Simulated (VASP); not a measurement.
## Which magnetic order does GaCo take?

Wanted: the lowest of several collinear orders of GaCo. The start is a cell from a database of measured crystal structures.

Program: VASP 6.6.1. Level of theory: PBE, spin-polarised, from parallel moments; plane waves and PAW (Ga, Co), in the first sound run; inputs show where later runs differ. Results are calculated unless marked as measured.

This is a report of a sequence of runs, with most program output left out.

### 1. Starting point

Symmetry: Pm-3m, No. 221, cubic system. The conventional cell has a = 2.878 Å, b = 2.878 Å, c = 2.878 Å, α = 90.00°, β = 90.00°, γ = 90.00°. Ga has 8 Co at 2.49 Å nearest. Nearest to Co lie 8 Ga at 2.49 Å. Farther neighbours are not listed.

### 2. Magnetic order, start order fm, signs ++++++++

Each run starts from other signs of the moments at the same geometry and cutoff; gentle mixing helps it keep them. Any wave vector in a name is a fraction of the reciprocal vectors of the first cell as typed.

Contents of INCAR:

```
SYSTEM = GaCo
PREC = Accurate
ENCUT = 350
EDIFF = 1E-06
NELM = 150
ISMEAR = 0
SIGMA = 0.1
LREAL = .FALSE.
ALGO = Normal
GGA = PE
NBANDS = 76
ISPIN = 2
MAGMOM = 0 0 0 0 0 0 0 0 2 2 2 2 2 2 2 2
LASPH = .TRUE.
LMAXMIX = 4
LORBIT = 11
LWAVE = .FALSE.
LCHARG = .TRUE.
KPAR = 2
AMIX = 0.2
BMIX = 1E-04
AMIX_MAG = 0.8
BMIX_MAG = 1E-04
```

Contents of POSCAR:

```
GaCo
1.0
    5.7560000000      0.0000000000      0.0000000000
    0.0000000000      5.7560000000      0.0000000000
    0.0000000000      0.0000000000      5.7560000000
Ga Co
8 8
Direct
    0.2500000000      0.2500000000      0.2500000000
    0.2500000000      0.2500000000      0.7500000000
    0.2500000000      0.7500000000      0.2500000000
    0.2500000000      0.7500000000      0.7500000000
    0.7500000000      0.2500000000      0.2500000000
    0.7500000000      0.2500000000      0.7500000000
    0.7500000000      0.7500000000      0.2500000000
    0.7500000000      0.7500000000      0.7500000000
    0.0000000000      0.0000000000      0.0000000000
    0.0000000000      0.0000000000      0.5000000000
    0.0000000000      0.5000000000      0.0000000000
    0.0000000000      0.5000000000      0.5000000000
    0.5000000000      0.0000000000      0.0000000000
    0.5000000000      0.0000000000      0.5000000000
    0.5000000000      0.5000000000      0.0000000000
    0.5000000000      0.5000000000      0.5000000000
```

Contents of KPOINTS:

```
Automatic mesh
0
Gamma
3 3 3
0 0 0
```

PAW data sets: Ga and Co (PBE family, release 64).

On the command line:

```sh
$ mpirun -np 2 vasp_std
```

It took 86 s on 2 MPI ranks of Intel Xeon Platinum 8488C (Sapphire Rapids), shared host; peak memory 0.5 GiB; 2.8 min of CPU time.

The magnetic state follows from one typed start and may not be the lowest. The k-mesh is coarse for a metal. The data set Ga keeps the semicore shell frozen, which is cheaper and a little less accurate.

This step gave:

```
electronic cycles                                 : 15
electrons                                         : 96
free energy (TOTEN)                               : -84.4110 eV
energy at zero smearing                           : -84.3814 eV
Fermi energy                                      : 7.536 eV
moment of the cell, from the last line of the log : 1.12 μB
metallic                                          : yes
```

Spin moment in the PAW sphere by atom:

```csv
atom,spin moment in the PAW sphere (μB)
Ga1,-0.015
Ga2,-0.015
Ga3,-0.015
Ga4,-0.015
Ga5,-0.015
Ga6,-0.015
Ga7,-0.015
Ga8,-0.015
Co9,0.160
Co10,0.160
Co11,0.160
Co12,0.160
Co13,0.160
Co14,0.160
Co15,0.160
Co16,0.160
```

Spin density in the ac plane at fractional y = 0.000, with atoms of Co within 0.2 Å of it.

Ten even steps from '0' (0.00 e/Å³) to '9' (0.22 e/Å³), each cell a mean:
```
8410002674100025
3100000231000002
0000000000000000
0000000000000000
0000000000000000
1000000110000001
6200001462000014
9610003896100037
8410002684100026
3100000231000002
0000000000000000
0000000000000000
0000000000000000
1000000110000001
6200001462000014
9610003896100038
```
Columns run along a (5.8 Å), rows up along c (5.8 Å). Atoms in or near the plane, at fractional coordinates: Co at (0.00, 0.00), Co at (0.00, 0.50), Co at (0.50, 0.00), Co at (0.50, 0.50).

Valence density in the ac plane at fractional y = 0.000, with atoms of Co within 0.2 Å of it. It is the smooth field of the valence electrons, not physical close to the nuclei.

Ten even steps from '_' (0.2 e/Å³) to '@' (8.5 e/Å³), each cell a mean:
```
##--________..++##--________..++
::..__________..::..__________..
________________________________
________________________________
________________________________
________________________________
++::________..==++::________..--
@@==________::##@@++________::##
##--________..++##==________..++
::..__________..::..__________..
________________________________
________________________________
________________________________
________________________________
==::________..--==::________..--
@@==________::##@@++________::##
```
Columns run along a (5.8 Å), rows up along c (5.8 Å). Atoms in or near the plane, at fractional coordinates: Co at (0.00, 0.00), Co at (0.00, 0.50), Co at (0.50, 0.00), Co at (0.50, 0.50).

The largest moment at the end is 0.16 μB, and the moments of the cell sum to 1.12 μB.

### 3. Magnetic order, start order AFM 1, signs +--+-++-

This step: PBE, spin-polarised, from moments of both signs; plane waves and PAW (Ga, Co) (VASP 6.6.1).

Changes to INCAR since step 2:

```diff
@@ -12,3 +12,3 @@
 ISPIN = 2
-MAGMOM = 0 0 0 0 0 0 0 0 2 2 2 2 2 2 2 2
+MAGMOM = 0 0 0 0 0 0 0 0 2 -2 -2 2 -2 2 2 -2
 LASPH = .TRUE.
```

POSCAR is that of step 2.

KPOINTS is that of step 2.

On the command line:

```sh
$ mpirun -np 2 vasp_std
```

Elapsed: 90 s, on 2 MPI ranks; peak memory 0.5 GiB; 3 min of CPU time.

This step gave:

```
electronic cycles       : 17
free energy (TOTEN)     : -84.4120 eV
energy at zero smearing : -84.3903 eV
Fermi energy            : 7.580 eV
```

The spin moment in the PAW sphere vanishes on all atoms.

Valence density in the ac plane at fractional y = 0.000, with atoms of Co within 0.2 Å of it. It is the smooth field of the valence electrons, not physical close to the nuclei.

Ten even steps from '_' (0.2 e/Å³) to '@' (8.5 e/Å³), each cell a mean:
```
##--________..++##--________..++
::..__________..::..__________..
________________________________
________________________________
________________________________
________________________________
++::________..==++::________..--
@@==________::##@@++________::##
##--________..++##==________..++
::..__________..::..__________..
________________________________
________________________________
________________________________
________________________________
==::________..--==::________..--
@@==________::##@@++________::##
```
Columns run along a (5.8 Å), rows up along c (5.8 Å). Atoms in or near the plane, at fractional coordinates: Co at (0.00, 0.00), Co at (0.00, 0.50), Co at (0.50, 0.00), Co at (0.50, 0.50).

The largest moment at the end is 0.00 μB, and the moments of the cell sum to 0.00 μB.

### 4. Magnetic order, start order AFM 2, signs ++----++

Changes to INCAR since step 3:

```diff
@@ -12,3 +12,3 @@
 ISPIN = 2
-MAGMOM = 0 0 0 0 0 0 0 0 2 -2 -2 2 -2 2 2 -2
+MAGMOM = 0 0 0 0 0 0 0 0 2 2 -2 -2 -2 -2 2 2
 LASPH = .TRUE.
@@ -17,3 +17,3 @@
 LWAVE = .FALSE.
-LCHARG = .TRUE.
+LCHARG = .FALSE.
 KPAR = 2
```

POSCAR is that of step 3.

KPOINTS is that of step 3.

On the command line:

```sh
$ mpirun -np 2 vasp_std
```

Elapsed: 2.2 min, on 2 MPI ranks; peak memory 0.53 GiB.

Spin moment in the PAW sphere by atom:

```csv
atom,spin moment in the PAW sphere (μB)
Ga1,0.000
Ga2,0.000
Ga3,0.000
Ga4,0.000
Ga5,0.000
Ga6,0.000
Ga7,0.000
Ga8,0.000
Co9,0.217
Co10,0.217
Co11,-0.217
Co12,-0.217
Co13,-0.217
Co14,-0.217
Co15,0.217
Co16,0.217
```

The largest moment at the end is 0.22 μB, and the moments of the cell sum to 0.00 μB.

### 5. Magnetic order, start order AFM 3, signs +++----+

Changes to INCAR since step 4:

```diff
@@ -12,3 +12,3 @@
 ISPIN = 2
-MAGMOM = 0 0 0 0 0 0 0 0 2 2 -2 -2 -2 -2 2 2
+MAGMOM = 0 0 0 0 0 0 0 0 2 2 2 -2 -2 -2 -2 2
 LASPH = .TRUE.
```

POSCAR is that of step 4.

KPOINTS is that of step 4.

On the command line:

```sh
$ mpirun -np 2 vasp_std
```

The job ended after 2.5 min (2 MPI ranks; peak memory 0.53 GiB; 5 min of CPU time).

Spin moment in the PAW sphere by atom:

```csv
atom,spin moment in the PAW sphere (μB)
Ga1,0.000
Ga2,0.000
Ga3,0.000
Ga4,0.000
Ga5,0.000
Ga6,0.000
Ga7,0.000
Ga8,0.000
Co9,0.387
Co10,0.387
Co11,0.387
Co12,0.387
Co13,-0.387
Co14,-0.387
Co15,-0.387
Co16,-0.387
```

The largest moment at the end is 0.39 μB, and the moments of the cell sum to 0.00 μB.

### 6. The series together

Times are for 2 MPI ranks of Intel Xeon Platinum 8488C (Sapphire Rapids), shared host. The runs compared:

```csv
no.,start order,energy at zero smearing less the lowest (eV),"moment of the cell, from the last line of the log (μB)",time,memory (GiB)
1,fm,0.06199,1.12,86 s,0.5
2,afm 1,0.05313,0,90 s,0.5
3,afm 2,0.05343,0,2.2 min,0.53
4,afm 3,0,0,2.5 min,0.53
```

### 7. No spin polarisation

This step: PBE, no spin polarisation; plane waves and PAW (Ga, Co) (VASP 6.6.1).

A run without spin shows what magnetism as such gains.

Changes to INCAR since step 5:

```diff
@@ -10,7 +10,4 @@
 GGA = PE
-NBANDS = 76
-ISPIN = 2
-MAGMOM = 0 0 0 0 0 0 0 0 2 2 2 -2 -2 -2 -2 2
+NBANDS = 64
 LASPH = .TRUE.
-LMAXMIX = 4
 LORBIT = 11
```

POSCAR is that of step 5.

KPOINTS is that of step 5.

On the command line:

```sh
$ mpirun -np 2 vasp_std
```

Wall time 36 s (2 MPI ranks); peak memory 0.41 GiB.

This run has no spin polarisation, although Co can carry a moment.

Numbers from this step:

```
electronic cycles       : 15
free energy (TOTEN)     : -84.4120 eV
energy at zero smearing : -84.3903 eV
Fermi energy            : 7.580 eV
```

Energy at zero smearing: -84.39028 eV.

### 8. Summary

This step: collinear magnetic orders, PBE; plane waves and PAW (VASP 6.6.1).

No new run; the numbers come from the runs before.

Numbers from this step:

```
mean moment in the lowest run : 0.387 μB
```

Orders, by row:

```csv
order,signs,energy above the lowest (meV/magnetic atom),total moment (μB),mean moment on carriers (μB),gap on the mesh (eV),"signs at the end, of the atoms given a moment"
fm,++++++++,7.75,1.12,0.16,0,++++++++
afm 1,+--+-++-,6.64,0,0,0,00000000
afm 2,++----++,6.68,0,0.217,0,++----++
afm 3,+++----+,0,0,0.387,0,++++----
nm,,6.64,0,0,0,-
```

### 9. Summary of results

* mean moment in the lowest run: 0.387 μB

What this shows: The lowest run started as afm 3 and holds 0.39 μB on average over the atoms that were given a moment; the next state, from afm 1, lies 6.6 meV a magnetic atom higher. It ends with the signs ++++---- and a net moment of 0.00 μB a cell: opposed moments that cancel. The starts afm 1 and afm 3 ended with other signs than typed, or lost moments. On this k mesh the moments and energy differences of a metal are not converged, and no denser mesh was tried, so the order found is tentative. Only these collinear orders were tried, and their comparison leaves spin-orbit coupling out.

[Lines on the potential files, build, host, timing and source positions are cut from VASP's logs without a mark.]

[Logs are printed without paths, hosts, clocks, repeated set-up lines and the standing remarks that a program may print on its own settings, such as how far it seeks lower states.]

[Hosts, paths, dates, database ids (printed as entryN), source tags and the programs' standing remarks are cut or masked in the printed files.]

[Runs that stopped without an error message from VASP are left out.]

[In band tables of VASP the shares of atoms and orbitals are scaled to a sum of 1 inside the atoms' spheres.]
